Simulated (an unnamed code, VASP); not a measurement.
# NiHO2 (NiHO2 monolayer) in two plane-wave programs, part 2 of 3

One calculation is typed for both programs; each brings its own data sets. How far apart do they land? The cell is taken from a series of runs on this material, whose earlier steps may have relaxed, scaled, displaced or heated it; both programs get it as it stands.

VASP 6.6.1 and the unnamed code.

So far: Set-up; the unnamed code: single point, PBE, DFT+U, pair 1.

## (3) VASP: single point, PBE, DFT+U, pair 1

Level of this step: PBE, DFT+U (Ni d 6 eV), spin-polarised from a ferrimagnetic start; plane waves and PAW (Ni, O, H) (VASP).

The same cell, functional, mesh and smearing now go to VASP, with its own data sets.

Lines of VASP's logs that name or quote its potential files are left out.

Contents of INCAR:

```
SYSTEM = NiHO2
PREC = Accurate
ENCUT = 520
EDIFF = 1E-06
NELM = 200
ISMEAR = -1
SIGMA = 0.05
LREAL = .FALSE.
ALGO = Normal
GGA = PE
NBANDS = 53
ISPIN = 2
MAGMOM = 1.36 1.39 -1.49 -0.45 0.01 -0.39 0.01 -0 -0.01 0 0 -0
LDAU = .TRUE.
LDAUTYPE = 2
LDAUL = 2 -1 -1
LDAUU = 6 0 0
LDAUJ = 0 0 0
LDAUPRINT = 1
LASPH = .TRUE.
LMAXMIX = 4
LORBIT = 11
LWAVE = .FALSE.
LCHARG = .FALSE.
ISIF = 2
GGA_COMPAT = .FALSE.
KPAR = 2
```

Contents of POSCAR:

```
NiHO2
1.0
    2.9785591380      0.0000002890      0.0000000000
   -4.4678394570      7.7385232080      0.0000000000
    0.0000000000      0.0000000000     17.9903920000
Ni O H
3 6 3
Direct
    0.6666670000      0.1111110000      0.4720140000
    0.6666670000      0.4444443330      0.4720140000
    0.6666670000      0.7777776670      0.4720140000
    0.0000003330      0.3333332220      0.4168890000
    0.0000003330      0.6666665560      0.4168890000
    0.0000003330      0.9999998890      0.4168890000
    0.3333336670      0.2222221110      0.5284540000
    0.3333336670      0.5555554440      0.5284540000
    0.3333336670      0.8888887780      0.5284540000
    0.3333336670      0.2222221110      0.5831110000
    0.3333336670      0.5555554440      0.5831110000
    0.3333336670      0.8888887780      0.5831110000
```

Contents of KPOINTS:

```
Automatic mesh
0
Gamma
15 5 1
0 0 0
```

Potentials, in the order of the species: Ni, O and H (PBE family, release 64).

Started as:

```sh
mpirun -np 2 vasp_std
```

Numbers of over 12 decimals in the logs are rounded to 6 here.

The log of the run:

```text
[banner, memory and clock lines left out]
running    2 mpi-ranks, on    1 nodes
 distrk:  each k-point on    1 cores,    2 groups
 distr:  one band on    1 cores,    1 groups

 POSCAR found type information on POSCAR NiO H
 POSCAR found :  3 types and      12 ions
 LDA part: xc-table for (Slater+PW92), standard interpolation
 POSCAR, INCAR and KPOINTS ok, starting setup
 FFT: planning ... GRIDC
 FFT: planning ... GRID_SOFT
 FFT: planning ... GRID
 WAVECAR not read
 entering main loop
       N       E                     dE             d eps       ncg     rms          rms(c)
DAV:   1     0.634908881068E+03    0.63491E+03   -0.28221E+04  5096   0.109E+03
DAV:   2     0.565774399190E+02   -0.57833E+03   -0.53017E+03  6193   0.285E+02
DAV:   3    -0.633060879141E+02   -0.11988E+03   -0.11697E+03  5999   0.143E+02
DAV:   4    -0.672329305938E+02   -0.39268E+01   -0.39094E+01  5904   0.315E+01
DAV:   5    -0.673041904145E+02   -0.71260E-01   -0.71204E-01  6332   0.438E+00    0.471E+01
DAV:   6    -0.627841564859E+02    0.45200E+01   -0.13469E+02  8195   0.168E+02    0.712E+01
DAV:   7    -0.567456635957E+02    0.60385E+01   -0.52037E+01  6806   0.833E+01    0.296E+01
DAV:   8    -0.623302823612E+02   -0.55846E+01   -0.98689E+01  8187   0.496E+01    0.278E+01
DAV:   9    -0.599114581133E+02    0.24188E+01   -0.59858E+01  7941   0.263E+01    0.224E+01
DAV:  10    -0.561153644634E+02    0.37961E+01   -0.12197E+01  8092   0.233E+01    0.122E+01
DAV:  11    -0.564238805235E+02   -0.30852E+00   -0.29343E+00  7443   0.185E+01    0.780E+00
DAV:  12    -0.565354791227E+02   -0.11160E+00   -0.96485E-01  7219   0.115E+01    0.744E+00
DAV:  13    -0.564805788001E+02    0.54900E-01   -0.58954E-01  6708   0.910E+00    0.457E+00
DAV:  14    -0.562784917853E+02    0.20209E+00   -0.32821E-01  6907   0.485E+00    0.362E+00
[...]
DAV:  36    -0.566713068753E+02   -0.52251E-04   -0.22760E-06  4311   0.130E-02    0.338E-03
DAV:  37    -0.566713498617E+02   -0.42986E-04   -0.22094E-06  4651   0.119E-02    0.240E-03
DAV:  38    -0.566713721172E+02   -0.22255E-04   -0.12983E-06  4139   0.828E-03    0.237E-03
DAV:  39    -0.566713796787E+02   -0.75615E-05   -0.47746E-07  4192   0.434E-03    0.225E-03
DAV:  40    -0.566713851376E+02   -0.54589E-05   -0.23150E-07  3903   0.446E-03    0.120E-03
DAV:  41    -0.566713900721E+02   -0.49345E-05   -0.31936E-07  3962   0.614E-03    0.775E-04
DAV:  42    -0.566713911294E+02   -0.10573E-05   -0.28531E-07  4164   0.313E-03    0.760E-04
DAV:  43    -0.566713917639E+02   -0.63450E-06   -0.74155E-08  3951   0.198E-03
   1 F= -.56671392E+02 E0= -.56646015E+02  d E =-.507541E-01  mag=    -0.3030
```

Parts of OUTCAR (step 3):

```text
ion  position               nearest neighbor table
   1  0.667  0.111  0.472-   6 1.99   4 1.99   6 1.99   7 2.00   9 2.00   7 2.00   3 2.98   2 2.98
                             3 2.98   2 2.98
   2  0.667  0.444  0.472-   4 1.99   4 1.99   5 1.99   8 2.00   7 2.00   8 2.00   1 2.98   1 2.98
                             3 2.98   3 2.98
   3  0.667  0.778  0.472-   5 1.99   6 1.99   5 1.99   9 2.00   9 2.00   8 2.00   1 2.98   1 2.98
                             2 2.98   2 2.98
   4  0.000  0.333  0.417-   2 1.99   1 1.99   2 1.99
   5  0.000  0.667  0.417-   3 1.99   3 1.99   2 1.99
   6  0.000  1.000  0.417-   1 1.99   3 1.99   1 1.99
   7  0.333  0.222  0.528-  10 0.98   1 2.00   2 2.00   1 2.00
   8  0.333  0.556  0.528-  11 0.98   2 2.00   2 2.00   3 2.00
   9  0.333  0.889  0.528-  12 0.98   3 2.00   1 2.00   3 2.00
  10  0.333  0.222  0.583-   7 0.98
  11  0.333  0.556  0.583-   8 0.98
  12  0.333  0.889  0.583-   9 0.98

  LATTYP: Found a base centered orthorhombic cell.
 ALAT       =     2.9785591380
 B/A-ratio  =     5.1961524233
 C/A-ratio  =     6.0399646831

 Subroutine GETGRP returns: Found  2 space group operations
 (whereof  2 operations were pure point group operations)

The static configuration has the point symmetry C_1h.

 Found     24 irreducible k-points:

   k-points           NKPTS =     24   k-points in BZ     NKDIM =     24   number of bands    NBANDS=     53

   dimension x,y,z NGX =    24 NGY =   70 NGZ =  140
   dimension x,y,z NGXF=    48 NGYF=  140 NGZF=  280

   ENCUT  =  520.0 eV  38.22 Ry    6.18 a.u.   5.54 16.61 33.45*2*pi/ulx,y,z

   NELECT =      69.0000    total number of electrons

 k-points in reciprocal lattice and weights: Automatic mesh
   0.00000000  0.00000000  0.00000000       0.013
   0.06666667  0.00000000  0.00000000       0.053
   0.13333333  0.00000000  0.00000000       0.053
   0.20000000  0.00000000  0.00000000       0.053
   0.26666667  0.00000000  0.00000000       0.053
   0.33333333  0.00000000  0.00000000       0.027
   0.40000000  0.00000000  0.00000000       0.053
   0.46666667 -0.00000000  0.00000000       0.053
   0.00000000  0.20000000  0.00000000       0.027
[...]
0.40000000  0.40000000  0.00000000       0.027
  -0.26666667  0.40000000  0.00000000       0.027

atom =   1  type =  1  l = 2

 onsite density matrix

spin component  1

  0.9605 -0.0000  0.0000 -0.0181  0.0000
 -0.0000  0.9622  0.0058  0.0000 -0.0171
  0.0000  0.0058  0.9794 -0.0000  0.0105
 -0.0181  0.0000 -0.0000  0.9704  0.0000
  0.0000 -0.0171  0.0105  0.0000  0.9650

spin component  2

  0.7373 -0.0000 -0.0000 -0.3587 -0.0000
 -0.0000  0.4971 -0.0180 -0.0000 -0.3594
 -0.0000 -0.0180  0.9818  0.0000 -0.0127
 -0.3587 -0.0000  0.0000  0.4684  0.0000
 -0.0000 -0.3594 -0.0127  0.0000  0.7213

 occupancies and eigenvectors

  o =  0.2198  v =  0.0000  0.0000  0.0000  0.0000  0.0000 -0.5697 -0.0000 -0.0000 -0.8219  0.0000      0.0000  0.0000  0.0000  0.0000  0.0000  0.0000  0.0000  0.0000  0.0000  0.0000
  o =  0.2321  v =  0.0000  0.0000  0.0000  0.0000  0.0000  0.0000  0.8052  0.0294 -0.0000  0.5923      0.0000  0.0000  0.0000  0.0000  0.0000  0.0000  0.0000  0.0000  0.0000  0.0000
  o =  0.9428  v =  0.0000  0.6807 -0.3007 -0.0000  0.6680  0.0000  0.0000  0.0000  0.0000  0.0000      0.0000  0.0000  0.0000  0.0000  0.0000  0.0000  0.0000  0.0000  0.0000  0.0000
  o =  0.9467  v =  0.7946  0.0000 -0.0000  0.6071 -0.0000  0.0000  0.0000  0.0000  0.0000  0.0000      0.0000  0.0000  0.0000  0.0000  0.0000  0.0000  0.0000  0.0000  0.0000  0.0000
  o =  0.9781  v = -0.0000  0.6939  0.5571 -0.0000 -0.4562  0.0000  0.0000  0.0000  0.0000  0.0000      0.0000  0.0000  0.0000  0.0000  0.0000  0.0000  0.0000  0.0000  0.0000  0.0000
  o =  0.9824  v =  0.0000  0.0000  0.0000  0.0000  0.0000 -0.0000 -0.0553 -0.9907  0.0000  0.1245      0.0000  0.0000  0.0000  0.0000  0.0000  0.0000  0.0000  0.0000  0.0000  0.0000
  o =  0.9843  v =  0.6071 -0.0000  0.0000 -0.7946 -0.0000  0.0000  0.0000  0.0000  0.0000  0.0000      0.0000  0.0000  0.0000  0.0000  0.0000  0.0000  0.0000  0.0000  0.0000  0.0000
  o =  0.9857  v = -0.0000  0.2349 -0.7741 -0.0000 -0.5878  0.0000  0.0000  0.0000  0.0000  0.0000      0.0000  0.0000  0.0000  0.0000  0.0000  0.0000  0.0000  0.0000  0.0000  0.0000
[...]
o =  0.9852  v =  0.0000  0.0000  0.0000  0.0000  0.0000 -0.6990 -0.0000  0.0000  0.7151  0.0000      0.0000  0.0000  0.0000  0.0000  0.0000  0.0000  0.0000  0.0000  0.0000  0.0000
  o =  0.9856  v =  0.0000  0.0000  0.0000  0.0000  0.0000  0.0000 -0.6415 -0.1152 -0.0000  0.7584      0.0000  0.0000  0.0000  0.0000  0.0000  0.0000  0.0000  0.0000  0.0000  0.0000
  o =  1.0603  v =  0.0000  0.0000  0.0000  0.0000  0.0000 -0.0000 -0.7635  0.0000  0.0000 -0.6458      0.0000  0.0000  0.0000  0.0000  0.0000  0.0000  0.0000  0.0000  0.0000  0.0000

 average (electrostatic) potential at core
       1 -94.7708       2 -94.6240       3 -93.9879       4 -77.7068       5 -77.5251
       6 -77.7273       7 -79.2219       8 -78.9281       9 -78.8647      10 -43.4426
      11 -43.2079      12 -43.1532

 E-fermi :  -3.2893

 spin component 1
 k-point     1 :       0.0000    0.0000    0.0000
  band No.  band energies     occupation
    ...
     30      -4.7852      1.00000
     31      -4.4630      1.00000
     32      -4.0911      1.00000
     33      -3.7678      0.99993
     34      -3.3780      0.85508
     35      -2.8641      0.00020
     36      -2.7937      0.00005
     37      -2.6378      0.00000
     38      -1.3815      0.00000
     39       0.5104      0.00000
    ...

 k-point     2 :       0.0667    0.0000    0.0000
  band No.  band energies     occupation
    ...
     30      -4.7299      1.00000
     31      -4.5112      1.00000
     32      -4.0309      1.00000
     33      -3.7702      0.99993
     34      -3.3637      0.81575
     35      -2.9462      0.00105
     36      -2.8265      0.00010
     37      -2.7348      0.00002
     38      -1.2785      0.00000
     39       0.3681      0.00000
    ...

 k-point     3 :       0.1333    0.0000    0.0000
  band No.  band energies     occupation
    ...
     30      -4.6598      1.00000
     31      -4.5117      1.00000
     32      -3.9460      1.00000
     33      -3.7920      0.99996
     34      -3.3272      0.68130
     35      -3.1434      0.05135
     36      -3.0527      0.00874
     37      -2.8191      0.00008
     38      -0.9909      0.00000
     39       0.2351      0.00000
    ...

 k-point     4 :       0.2000    0.0000    0.0000
  band No.  band energies     occupation
    ...
     31      -4.5779      1.00000
     32      -3.9866      1.00000
     33      -3.8609      0.99999
     34      -3.3918      0.88594
     35      -3.3346      0.71218
     36      -3.1502      0.05829
     37      -2.8586      0.00018
     38      -0.5549      0.00000
     39       0.2295      0.00000
     40       0.8448      0.00000
    ...

 k-point     5 :       0.2667    0.0000    0.0000
  band No.  band energies     occupation
    ...
     31      -4.7924      1.00000
     32      -4.2769      1.00000
     33      -3.9101      1.00000
     34      -3.4838      0.97998
     35      -3.3655      0.82121
     36      -3.0968      0.02084
     37      -2.8574      0.00018
     38      -0.0074      0.00000
     39       0.3685      0.00000
     40       0.9063      0.00000
    ...

 k-point     6 :       0.3333    0.0000    0.0000
  band No.  band energies     occupation
    ...
     31      -5.0313      1.00000
     32      -4.4581      1.00000
     33      -4.0020      1.00000
     34      -3.4639      0.97050
     35      -3.3580      0.79799
     36      -3.0766      0.01403
     37      -2.8370      0.00012
     38       0.4571      0.00000
     39       0.7163      0.00000
     40       1.1033      0.00000
    ...

  Total        0.7156777      1.6107153     -1.7829831     -0.0000001     -0.1329888      0.0000000
  in kB        2.7651781      6.2233526     -6.8889468     -0.0000003     -0.5138313      0.0000000
  external PRESSURE =       0.6998613 kB  Pullay stress =       0.0000000 kB

  energy-cutoff  :      520.00
  volume of cell :      414.67
      direct lattice vectors                 reciprocal lattice vectors
     2.978559138  0.000000289  0.000000000     0.335732781  0.193835455  0.000000000
    -4.467839457  7.738523208  0.000000000    -0.000000013  0.129223615  0.000000000
     0.000000000  0.000000000 17.990392000     0.000000000  0.000000000  0.055585226

 POSITION                                       TOTAL-FORCE (eV/Angst)
 -----------------------------------------------------------------------------------
      1.48928      0.85984      8.49172         0.000000     -0.051156     -1.045725
      0.00000      3.43934      8.49172        -0.000000      0.195644     -1.201390
     -1.48928      6.01885      8.49172         0.000000     -0.053325     -1.337253
     -1.48928      2.57951      7.50000         0.000000     -0.085755      0.652239
     -2.97856      5.15901      7.50000         0.000000     -0.415583      0.627286
     -4.46784      7.73852      7.50000        -0.000000      0.544455      0.443258
      0.00000      1.71967      9.50709         0.000000     -0.059076      0.912014
     -1.48928      4.29918      9.50709         0.000000     -0.316736      1.234301
     -2.97856      6.87869      9.50709        -0.000000      0.194677      1.297010
      0.00000      1.71967     10.49040         0.000000     -0.023880     -0.515183
     -1.48928      4.29918     10.49040         0.000000     -0.019151     -0.526715
     -2.97856      6.87869     10.49040        -0.000000      0.089886     -0.539843
 -----------------------------------------------------------------------------------
    total drift:                               -0.010617     -0.000137     -0.001381

  FREE ENERGIE OF THE ION-ELECTRON SYSTEM (eV)
  ---------------------------------------------------
  free  energy   TOTEN  =       -56.6713917639 eV

  energy  without entropy=      -56.6206376878  energy(sigma->0) =      -56.64601473

 total charge
# of ion       s       p       d       tot
------------------------------------------
    1        0.398   0.525   8.214   9.137
    2        0.396   0.527   8.220   9.143
    3        0.391   0.533   8.268   9.192
    4        1.588   3.263   0.000   4.851
    5        1.586   3.268   0.000   4.855
    6        1.587   3.266   0.000   4.853
    7        1.561   3.555   0.000   5.116
    8        1.561   3.559   0.000   5.120
    9        1.560   3.560   0.000   5.120
   10        0.617   0.112   0.000   0.729
   11        0.618   0.112   0.000   0.731
   12        0.619   0.112   0.000   0.731
--------------------------------------------------
tot         12.483  22.393  24.702  59.579

 magnetization (x)
# of ion       s       p       d       tot
------------------------------------------
    1        0.017  -0.004   1.431   1.444
    2        0.014  -0.003   1.449   1.460
    3       -0.002   0.003  -1.688  -1.687
    4        0.000  -0.429   0.000  -0.429
    5       -0.005  -0.263   0.000  -0.268
    6       -0.005  -0.554   0.000  -0.559
    7        0.013   0.010   0.000   0.023
    8        0.003  -0.023   0.000  -0.020
    9       -0.006  -0.020   0.000  -0.027
   10        0.003   0.000   0.000   0.003
   11        0.001  -0.000   0.000   0.001
   12       -0.001  -0.000   0.000  -0.002
--------------------------------------------------
tot          0.032  -1.284   1.192  -0.060

[... 6 further parts left out ...]
```

The magnetic state follows from one typed start and may not be the lowest.

## (4) Side by side

Known differences besides the potentials themselves: VASP starts from the moments at which the unnamed code ended; U acts on the PAW sphere in VASP and on atomic orbitals in the unnamed code, so only states and trends compare; the data sets hold 93 valence electrons in the unnamed code (on its default PAW (the set named soft_2) files) and 69 in VASP; the cutoff is 420 eV in the unnamed code and 520 eV in VASP; site moments are counted in spheres of each program's own size. Total energies have different zeros and are not compared.

Both answers:

```csv
quantity,unnamed code,VASP,difference
total moment (μB),0.41,-0.30,+0.71
moment on Ni3 (μB),-1.49,-1.69,+0.20
moment on Ni2 (μB),1.39,1.46,-0.07
moment on Ni1 (μB),1.36,1.44,-0.08
moment on O6 (μB),-0.39,-0.56,+0.17
moment on O4 (μB),-0.45,-0.43,-0.02
moment on O5 (μB),0.01,-0.27,+0.27
```

Where the cell holds vacuum, a pressure given here is an average over it and none of the material.

## (5) the unnamed code: single point, PBE, DFT+U, pair 2

With cell and atoms fixed, the geometry can't cause a difference; cores, projectors, grids and the points listed under the comparison can.

The cell is taken from a series of runs on this material, whose earlier steps may have relaxed, scaled, displaced or heated it; both programs get it as it stands.

Contents of input.yaml:

```yaml
crystal:
  lattice:
    - [-5.0e-07, 5.159015761, 0.0]
    - [-4.467839457, 7.738523208, 0.0]
    - [0.0, 0.0, 17.990392]
  atoms:
    - { symbol: Ni, position: [0.666667, 0.666666333, 0.472014], spin: 2.0 }
    - { symbol: Ni, position: [0.666667, 0.999999667, 0.472014], spin: 2.0 }
    - { symbol: Ni, position: [0.666667, 0.333333, 0.472014], spin: 2.0 }
    - { symbol: O, position: [3.33e-07, 0.333333, 0.416889] }
    - { symbol: O, position: [3.33e-07, 0.666666334, 0.416889] }
    - { symbol: O, position: [3.33e-07, 0.999999667, 0.416889] }
    - { symbol: O, position: [0.333333667, 0.999999666, 0.528454] }
    - { symbol: O, position: [0.333333667, 0.333333, 0.528454] }
    - { symbol: O, position: [0.333333667, 0.666666333, 0.528454] }
    - { symbol: H, position: [0.333333667, 0.999999666, 0.583111] }
    - { symbol: H, position: [0.333333667, 0.333333, 0.583111] }
    - { symbol: H, position: [0.333333667, 0.666666333, 0.583111] }
magnetization:
  spin_polarized: true
kpoints:
  mp_grid: { grid: [14, 14, 1] }
hamiltonian:
  xc: pbe
  hubbard:
    sites:
      - { species: Ni, l: d, u_eff: 8.94 }
      - { site: 0, l: d, u_eff: 8.94, starting_ns: [{ spin: up, occupation_matrix: ni1_major }, { spin: down, occupation_matrix: ni1_minor }] }
      - { site: 1, l: d, u_eff: 8.94, starting_ns: [{ spin: up, occupation_matrix: ni1_major }, { spin: down, occupation_matrix: ni1_minor }] }
      - { site: 2, l: d, u_eff: 8.94, starting_ns: [{ spin: up, occupation_matrix: ni1_major }, { spin: down, occupation_matrix: ni1_minor }] }
    projectors: ortho-atomic
    occupation_matrices:
      ni1_major:
        matrix:
          - [0.997, 0.0, 0.0, 0.0, 0.0]
          - [0.0, 0.973, 0.0, 0.0, 0.019]
          - [0.0, 0.0, 0.973, 0.019, 0.0]
          - [0.0, 0.0, 0.019, 0.98, 0.0]
          - [0.0, 0.019, 0.0, 0.0, 0.98]
      ni1_minor:
        matrix:
          - [0.998, 0.0, 0.0, 0.0, 0.0]
          - [0.0, 0.458, 0.0, 0.0, 0.404]
          - [0.0, 0.0, 0.458, 0.404, 0.0]
          - [0.0, 0.0, 0.404, 0.696, 0.0]
          - [0.0, 0.404, 0.0, 0.0, 0.696]
scf:
  occupations: { method: fermi_dirac, width: 0.05 }
output:
  eigenvalues: true
```

Started as:

```sh
dft run input.yaml --threads 4 --pin off --max-ram 8192MiB --backend cpu --events-out ev --progress --plain --runs-dir out
```

The log of the run:

```text
[...]
Crystal: 12 atoms, lattice volume = 414.672 Å³
Basis set: ecut = 420 eV, 8143 PW (Γ)
Bands: 62, of which v1, the nominal top of the filled ones, is band 47 counted from 1 (46 counted from 0)
Symmetry: 18 space group operations
[...]
k-points: 24 of 196 (time reversal used)
[...]
Starting moments: Σ|m| = 6 μB on 3 of 12 sites
[...]
k-point 1 ↑: bands = [... 43 lower, -3.8729, -3.1968, -2.8350, -2.8289, -2.1531, -2.1520, -1.5332, -1.4799, ... 11 higher]
  k-point 2 ↑: bands = [... 43 lower, -3.9023, -3.1171, -2.7574, -2.7156, -2.1637, -2.1540, -1.7131, -1.5156, ... 11 higher]
  k-point 23 ↓: bands = [... 43 lower, -3.4587, -3.4587, 1.4438, 1.4438, 1.7108, 2.4082, 2.4082, 2.4429, ... 11 higher]
Occupation matrices written to <dir>
[key lines of the parts left out:]
SCF converged after 17 iterations
Magnetization: 3.0000 μB (48.0000 up, 45.0000 down)
Free energy (F): -20956.021452 eV
Fermi energy:    -2.205687 eV
```

It took 41 s on 4 threads of Arm Neoverse V2, shared host; peak memory 1.5 GiB.

[end of part 2 of 3]

[Lines on the potential files, build, host, timing and source positions are cut from VASP's logs without a mark.]

[Logs are printed without paths, hosts, clocks, repeated set-up lines and the standing remarks that a program may print on its own settings, such as how far it seeks lower states.]

[Hosts, paths, dates, database ids (printed as entryN), source tags and the programs' standing remarks are cut or masked in the printed files.]

[VASP runs that did not converge can be left out without a line of their own.]
